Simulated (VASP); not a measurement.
# Dynamics of BrF3 at finite temperature, part 3 of 4

Wanted: temperature and structure of BrF3 along a short trajectory. The start is a cell from a database of measured crystal structures.

VASP 6.6.1; PBEsol; plane waves and PAW (Br, F).

So far. Step 3 (Going on with the relaxation): The run ended after 38 ionic steps, 0.010 eV below its first step, once forces and stress met EDIFFG = -0.02.

### Step 4. Molecular dynamics

System of this step: BrF3. Symmetry: Cmc2_1, No. 36, orthorhombic system. Conventional cell: a = 5.559 Å, b = 7.781 Å, c = 6.075 Å, α = 90.00°, β = 90.00°, γ = 90.00°. Nearest to Br lie 2 F at 1.79 to 1.80 Å. Nearest to F lie 1 Br at 1.79 Å. F has 1 Br at 2.06 Å nearest. Nearest to F lie 1 Br at 1.80 Å. Farther neighbours and most contacts between anions are not listed.

Few k-points, a looser threshold and, at fixed cell, a modest cutoff make many steps affordable, at some cost in the accuracy of forces and more in that of pressure. The electronic smearing is set to the highest ionic temperature of the stage, and to no less than 300 K.

File INCAR:

```
SYSTEM = BrF3
PREC = Normal
ENCUT = 340
EDIFF = 1E-04
NELM = 120
ISMEAR = -1
SIGMA = 0.0259
LREAL = Auto
ALGO = VeryFast
GGA = PS
LWAVE = .FALSE.
LCHARG = .FALSE.
NCORE = 4
IBRION = 0
NSW = 250
POTIM = 1
TEBEG = 100
TEEND = 100
ISYM = 0
ISIF = 2
NELMIN = 4
MAXMIX = 40
NBLOCK = 1
RANDOM_SEED = 725464 0 0
NWRITE = 1
MDALGO = 4
NHC_NCHAINS = 3
NHC_PERIOD = 40
```

File POSCAR:

```
BrF3
1.0
    0.0000000000      7.7807234118      6.0754066047
    0.0000000000     -7.7807234118      6.0754066047
    5.5593924034      0.0000000000     -6.0754066047
Br F
8 24
Direct
    0.3873117586      0.5483866996      0.5000000000
    0.8873117586      0.0483866997      0.5000000000
    0.8873117586      0.5483866997      0.0000000000
    0.3873117586      0.0483866997      0.0000000000
    0.7983866996      0.6373117586      0.5000000000
    0.2983866997      0.1373117585      0.5000000000
    0.2983866997      0.6373117586      0.0000000000
    0.7983866997      0.1373117586      0.0000000000
    0.2040190037      0.4680298582      0.5000000000
    0.7040190037      0.9680298582      0.5000000000
    0.7040190037      0.4680298582      0.0000000000
    0.2040190037      0.9680298582      0.0000000000
    0.7180298582      0.4540190037      0.5000000000
    0.2180298582      0.9540190037      0.5000000000
    0.2180298582      0.4540190037      0.0000000000
    0.7180298582      0.9540190037      0.0000000000
    0.4167318122      0.3485024724      0.5000000000
    0.9167318122      0.8485024724      0.5000000000
    0.9167318122      0.3485024724      0.0000000000
    0.4167318122      0.8485024724      0.0000000000
    0.5985024724      0.6667318122      0.5000000000
    0.0985024724      0.1667318122      0.5000000000
    0.0985024724      0.6667318122      0.0000000000
    0.5985024724      0.1667318122      0.0000000000
    0.3480156198      0.7170027756      0.5000000000
    0.8480156198      0.2170027756      0.5000000000
    0.8480156198      0.7170027756      0.0000000000
    0.3480156198      0.2170027756      0.0000000000
    0.4670027756      0.0980156198      0.5000000000
    0.9670027756      0.5980156198      0.5000000000
    0.9670027756      0.0980156198      0.0000000000
    0.4670027756      0.5980156198      0.0000000000
```

File KPOINTS:

```
Automatic mesh
0
Gamma
1 1 1
0 0 0
```

The projector-augmented-wave data sets are Br and F (PBE family, release 64).

Launch:

```bash
mpirun -np 4 vasp_gam
```

The log of the run:

```text
[banner, memory and clock lines left out]
running    4 mpi-ranks, on    1 nodes
 distrk:  each k-point on    4 cores,    1 groups
 distr:  one band on    4 cores,    1 groups

 POSCAR found type information on POSCAR BrF
 POSCAR found :  2 types and      32 ions
 [... a notice as in an earlier step ...]

 LDA part: xc-table for (Slater+PW92), standard interpolation
 POSCAR, INCAR and KPOINTS ok, starting setup
 FFT: planning ... GRIDC
 FFT: planning ... GRID_SOFT
 FFT: planning ... GRID
 WAVECAR not read
 prediction of wavefunctions initialized - no I/O
 entering main loop
       N       E                     dE             d eps       ncg     rms          rms(c)
RMM:   1     0.428238682566E+04    0.42824E+04   -0.81309E+04   134   0.103E+03
RMM:   2     0.141890729662E+04   -0.28635E+04   -0.30434E+04   134   0.357E+02
RMM:   3     0.462735856058E+03   -0.95617E+03   -0.11506E+04   134   0.238E+02
RMM:   4     0.102384688627E+03   -0.36035E+03   -0.35749E+03   134   0.150E+02
RMM:   5    -0.331473728920E+02   -0.13553E+03   -0.11793E+03   134   0.807E+01
RMM:   6    -0.854218676218E+02   -0.52274E+02   -0.41052E+02   134   0.467E+01
RMM:   7    -0.102238477560E+03   -0.16817E+02   -0.15437E+02   134   0.259E+01
RMM:   8    -0.109036150298E+03   -0.67977E+01   -0.58760E+01   134   0.154E+01
RMM:   9    -0.112133017861E+03   -0.30969E+01   -0.28273E+01   282   0.887E+00
RMM:  10    -0.112764151648E+03   -0.63113E+00   -0.58096E+00   285   0.347E+00
RMM:  11    -0.112872247439E+03   -0.10810E+00   -0.70305E-01   282   0.145E+00
RMM:  12    -0.112896197806E+03   -0.23950E-01   -0.23263E-01   278   0.667E-01    0.677E+01
RMM:  13    -0.948086713122E+02    0.18088E+02   -0.47251E+01   467   0.152E+01    0.568E+01
RMM:  14    -0.928411143991E+02    0.19676E+01   -0.37311E+00   380   0.573E+00    0.283E+01
RMM:  15    -0.927099227354E+02    0.13119E+00   -0.10538E+00   294   0.305E+00    0.153E+00
RMM:  16    -0.926486558819E+02    0.61267E-01   -0.13680E-01   268   0.107E+00    0.602E-01
RMM:  17    -0.926462462626E+02    0.24096E-02   -0.24502E-02   268   0.432E-01    0.252E-01
RMM:  18    -0.926465786261E+02   -0.33236E-03   -0.17203E-03   252   0.111E-01    0.121E-01
RMM:  19    -0.926467927059E+02   -0.21408E-03   -0.43179E-04   209   0.546E-02    0.356E-02
RMM:  20    -0.926467967829E+02   -0.40770E-05   -0.77352E-05   157   0.192E-02
      1 T=   100. E= -.92246347E+02 F= -.92646797E+02 E0= -.92646797E+02  EK= 0.40045E+00 SP= -.14E-05 SK= 0.13E-05
 bond charge predicted
       N       E                     dE             d eps       ncg     rms          rms(c)
RMM:   1    -0.926383362336E+02    0.84565E-02   -0.21825E+00   268   0.463E+00    0.257E-01
RMM:   2    -0.926439581679E+02   -0.56219E-02   -0.82085E-02   268   0.107E+00    0.221E-01
RMM:   3    -0.926449772684E+02   -0.10191E-02   -0.10947E-02   268   0.287E-01    0.193E-01
RMM:   4    -0.926450896065E+02   -0.11234E-03   -0.17430E-03   240   0.103E-01    0.100E-01
RMM:   5    -0.926451583855E+02   -0.68779E-04   -0.45643E-04   202   0.490E-02
      2 T=    99. E= -.92246600E+02 F= -.92645158E+02 E0= -.92645158E+02  EK= 0.39856E+00 SP= -.13E-04 SK= 0.12E-04
[... from here on, the cycles between the ionic steps are left out ...]
      5 T=    95. E= -.92246791E+02 F= -.92627165E+02 E0= -.92627165E+02  EK= 0.38042E+00 SP= -.15E-03 SK= 0.11E-03
      9 T=    84. E= -.92246640E+02 F= -.92582258E+02 E0= -.92582258E+02  EK= 0.33610E+00 SP= -.93E-03 SK= 0.45E-03
     13 T=    72. E= -.92246397E+02 F= -.92533462E+02 E0= -.92533462E+02  EK= 0.28894E+00 SP= -.32E-02 SK= 0.13E-02
     17 T=    64. E= -.92246178E+02 F= -.92499681E+02 E0= -.92499681E+02  EK= 0.25816E+00 SP= -.79E-02 SK= 0.33E-02
     21 T=    62. E= -.92245986E+02 F= -.92485227E+02 E0= -.92485227E+02  EK= 0.24839E+00 SP= -.16E-01 SK= 0.67E-02
     25 T=    62. E= -.92245782E+02 F= -.92478007E+02 E0= -.92478007E+02  EK= 0.24793E+00 SP= -.27E-01 SK= 0.12E-01
     29 T=    60. E= -.92245539E+02 F= -.92461379E+02 E0= -.92461379E+02  EK= 0.24017E+00 SP= -.42E-01 SK= 0.18E-01
     33 T=    54. E= -.92245347E+02 F= -.92429891E+02 E0= -.92429891E+02  EK= 0.21902E+00 SP= -.61E-01 SK= 0.26E-01
     37 T=    48. E= -.92245215E+02 F= -.92394687E+02 E0= -.92394687E+02  EK= 0.19475E+00 SP= -.82E-01 SK= 0.37E-01
     41 T=    46. E= -.92245116E+02 F= -.92375012E+02 E0= -.92375012E+02  EK= 0.18619E+00 SP= -.11E+00 SK= 0.49E-01
     45 T=    51. E= -.92245012E+02 F= -.92383099E+02 E0= -.92383099E+02  EK= 0.20601E+00 SP= -.13E+00 SK= 0.61E-01
     49 T=    62. E= -.92244948E+02 F= -.92414182E+02 E0= -.92414182E+02  EK= 0.24979E+00 SP= -.15E+00 SK= 0.69E-01
     53 T=    74. E= -.92245011E+02 F= -.92449590E+02 E0= -.92449590E+02  EK= 0.29822E+00 SP= -.17E+00 SK= 0.71E-01
     57 T=    82. E= -.92245196E+02 F= -.92469096E+02 E0= -.92469096E+02  EK= 0.32981E+00 SP= -.18E+00 SK= 0.71E-01
     61 T=    83. E= -.92245382E+02 F= -.92463759E+02 E0= -.92463759E+02  EK= 0.33496E+00 SP= -.18E+00 SK= 0.68E-01
     65 T=    80. E= -.92245450E+02 F= -.92440976E+02 E0= -.92440976E+02  EK= 0.32127E+00 SP= -.19E+00 SK= 0.66E-01
     69 T=    77. E= -.92245445E+02 F= -.92418956E+02 E0= -.92418956E+02  EK= 0.30758E+00 SP= -.20E+00 SK= 0.64E-01
     73 T=    77. E= -.92245396E+02 F= -.92412067E+02 E0= -.92412067E+02  EK= 0.30908E+00 SP= -.20E+00 SK= 0.63E-01
     77 T=    81. E= -.92245331E+02 F= -.92418853E+02 E0= -.92418853E+02  EK= 0.32499E+00 SP= -.21E+00 SK= 0.61E-01
     81 T=    85. E= -.92245264E+02 F= -.92424010E+02 E0= -.92424010E+02  EK= 0.34017E+00 SP= -.22E+00 SK= 0.60E-01
     85 T=    84. E= -.92245208E+02 F= -.92412920E+02 E0= -.92412920E+02  EK= 0.33967E+00 SP= -.23E+00 SK= 0.58E-01
     89 T=    80. E= -.92245137E+02 F= -.92383087E+02 E0= -.92383087E+02  EK= 0.32053E+00 SP= -.24E+00 SK= 0.57E-01
     93 T=    73. E= -.92245039E+02 F= -.92344859E+02 E0= -.92344859E+02  EK= 0.29291E+00 SP= -.25E+00 SK= 0.57E-01
     97 T=    68. E= -.92244904E+02 F= -.92315052E+02 E0= -.92315052E+02  EK= 0.27383E+00 SP= -.26E+00 SK= 0.59E-01
    101 T=    69. E= -.92244711E+02 F= -.92307662E+02 E0= -.92307662E+02  EK= 0.27797E+00 SP= -.28E+00 SK= 0.61E-01
    105 T=    76. E= -.92244512E+02 F= -.92324522E+02 E0= -.92324522E+02  EK= 0.30795E+00 SP= -.29E+00 SK= 0.62E-01
    109 T=    87. E= -.92244323E+02 F= -.92353048E+02 E0= -.92353048E+02  EK= 0.35155E+00 SP= -.31E+00 SK= 0.62E-01
    113 T=    97. E= -.92244265E+02 F= -.92374450E+02 E0= -.92374450E+02  EK= 0.38918E+00 SP= -.32E+00 SK= 0.60E-01
    117 T=   101. E= -.92244359E+02 F= -.92375771E+02 E0= -.92375771E+02  EK= 0.40644E+00 SP= -.33E+00 SK= 0.57E-01
    121 T=   100. E= -.92244500E+02 F= -.92356792E+02 E0= -.92356792E+02  EK= 0.40204E+00 SP= -.34E+00 SK= 0.53E-01
    125 T=    96. E= -.92244616E+02 F= -.92328364E+02 E0= -.92328364E+02  EK= 0.38661E+00 SP= -.35E+00 SK= 0.50E-01
    129 T=    93. E= -.92244687E+02 F= -.92303312E+02 E0= -.92303312E+02  EK= 0.37339E+00 SP= -.36E+00 SK= 0.48E-01
    133 T=    92. E= -.92244760E+02 F= -.92286982E+02 E0= -.92286982E+02  EK= 0.36828E+00 SP= -.37E+00 SK= 0.46E-01
    137 T=    92. E= -.92244737E+02 F= -.92275798E+02 E0= -.92275798E+02  EK= 0.36824E+00 SP= -.38E+00 SK= 0.44E-01
    141 T=    91. E= -.92244755E+02 F= -.92264069E+02 E0= -.92264069E+02  EK= 0.36759E+00 SP= -.39E+00 SK= 0.42E-01
    145 T=    90. E= -.92244760E+02 F= -.92246316E+02 E0= -.92246316E+02  EK= 0.36086E+00 SP= -.40E+00 SK= 0.41E-01
    149 T=    86. E= -.92244756E+02 F= -.92218667E+02 E0= -.92218667E+02  EK= 0.34408E+00 SP= -.41E+00 SK= 0.39E-01
    153 T=    80. E= -.92244674E+02 F= -.92185007E+02 E0= -.92185007E+02  EK= 0.32116E+00 SP= -.42E+00 SK= 0.39E-01
    157 T=    76. E= -.92244546E+02 F= -.92158493E+02 E0= -.92158493E+02  EK= 0.30549E+00 SP= -.43E+00 SK= 0.39E-01
    161 T=    77. E= -.92244393E+02 F= -.92151890E+02 E0= -.92151890E+02  EK= 0.31036E+00 SP= -.44E+00 SK= 0.40E-01
    165 T=    84. E= -.92244260E+02 F= -.92165606E+02 E0= -.92165606E+02  EK= 0.33678E+00 SP= -.46E+00 SK= 0.41E-01
    169 T=    93. E= -.92244168E+02 F= -.92187507E+02 E0= -.92187507E+02  EK= 0.37272E+00 SP= -.47E+00 SK= 0.40E-01
    173 T=   100. E= -.92244149E+02 F= -.92202305E+02 E0= -.92202305E+02  EK= 0.40217E+00 SP= -.48E+00 SK= 0.38E-01
    177 T=   103. E= -.92244231E+02 F= -.92200889E+02 E0= -.92200889E+02  EK= 0.41489E+00 SP= -.49E+00 SK= 0.35E-01
    181 T=   102. E= -.92244379E+02 F= -.92183921E+02 E0= -.92183921E+02  EK= 0.41074E+00 SP= -.50E+00 SK= 0.32E-01
    185 T=    99. E= -.92244455E+02 F= -.92159442E+02 E0= -.92159442E+02  EK= 0.39774E+00 SP= -.51E+00 SK= 0.30E-01
    189 T=    97. E= -.92244458E+02 F= -.92141575E+02 E0= -.92141575E+02  EK= 0.39039E+00 SP= -.52E+00 SK= 0.27E-01
    193 T=   101. E= -.92244433E+02 F= -.92145142E+02 E0= -.92145142E+02  EK= 0.40407E+00 SP= -.53E+00 SK= 0.25E-01
    197 T=   109. E= -.92244482E+02 F= -.92170591E+02 E0= -.92170591E+02  EK= 0.43953E+00 SP= -.54E+00 SK= 0.23E-01
    201 T=   118. E= -.92244668E+02 F= -.92196057E+02 E0= -.92196057E+02  EK= 0.47438E+00 SP= -.54E+00 SK= 0.20E-01
    205 T=   121. E= -.92244865E+02 F= -.92197961E+02 E0= -.92197961E+02  EK= 0.48410E+00 SP= -.55E+00 SK= 0.16E-01
    209 T=   117. E= -.92245010E+02 F= -.92177861E+02 E0= -.92177861E+02  EK= 0.46968E+00 SP= -.55E+00 SK= 0.14E-01
    213 T=   114. E= -.92245079E+02 F= -.92159551E+02 E0= -.92159551E+02  EK= 0.45526E+00 SP= -.55E+00 SK= 0.12E-01
    217 T=   115. E= -.92245203E+02 F= -.92164688E+02 E0= -.92164688E+02  EK= 0.46287E+00 SP= -.55E+00 SK= 0.99E-02
    221 T=   123. E= -.92245515E+02 F= -.92195171E+02 E0= -.92195171E+02  EK= 0.49422E+00 SP= -.55E+00 SK= 0.85E-02
    225 T=   133. E= -.92245960E+02 F= -.92235022E+02 E0= -.92235022E+02  EK= 0.53247E+00 SP= -.55E+00 SK= 0.77E-02
    229 T=   139. E= -.92246562E+02 F= -.92263420E+02 E0= -.92263420E+02  EK= 0.55542E+00 SP= -.55E+00 SK= 0.81E-02
    233 T=   137. E= -.92247119E+02 F= -.92265788E+02 E0= -.92265788E+02  EK= 0.54792E+00 SP= -.54E+00 SK= 0.99E-02
    237 T=   127. E= -.92247411E+02 F= -.92236636E+02 E0= -.92236636E+02  EK= 0.50549E+00 SP= -.53E+00 SK= 0.12E-01
    241 T=   110. E= -.92247269E+02 F= -.92184228E+02 E0= -.92184228E+02  EK= 0.43892E+00 SP= -.52E+00 SK= 0.14E-01
    245 T=    95. E= -.92246869E+02 F= -.92137550E+02 E0= -.92137550E+02  EK= 0.37943E+00 SP= -.50E+00 SK= 0.13E-01
    249 T=    91. E= -.92246676E+02 F= -.92131350E+02 E0= -.92131350E+02  EK= 0.36192E+00 SP= -.49E+00 SK= 0.11E-01
Information: wavefunction orthogonal band  129  0.8686
 bond charge predicted
 prediction of wavefunctions
       N       E                     dE             d eps       ncg     rms          rms(c)
RMM:   1    -0.921373359524E+02   -0.59879E-02   -0.23211E-03   254   0.718E-02    0.130E-02
RMM:   2    -0.921373554027E+02   -0.19450E-04   -0.20420E-04   171   0.325E-02    0.588E-03
RMM:   3    -0.921373602921E+02   -0.48894E-05   -0.51243E-05   121   0.139E-02    0.528E-03
RMM:   4    -0.921373617050E+02   -0.14129E-05   -0.13939E-05    85   0.787E-03
    250 T=    91. E= -.92246681E+02 F= -.92137362E+02 E0= -.92137362E+02  EK= 0.36521E+00 SP= -.49E+00 SK= 0.11E-01
Information: wavefunction orthogonal band  133  0.8993
 bond charge predicted
 prediction of wavefunctions
 wavefunctions rotated
```

Wall time 6.7 min (4 MPI ranks of Intel Xeon 6975P-C (Granite Rapids), shared host); peak memory 0.68 GiB.

(Part 3 of 4 ends here.)

[Lines on the potential files, build, host, timing and source positions are cut from VASP's logs without a mark.]

[Logs are printed without paths, hosts, clocks, repeated set-up lines and the standing remarks that a program may print on its own settings, such as how far it seeks lower states.]

[Hosts, paths, dates, database ids (printed as entryN), source tags and the programs' standing remarks are cut or masked in the printed files.]

[Runs that stopped without an error message from VASP are left out.]
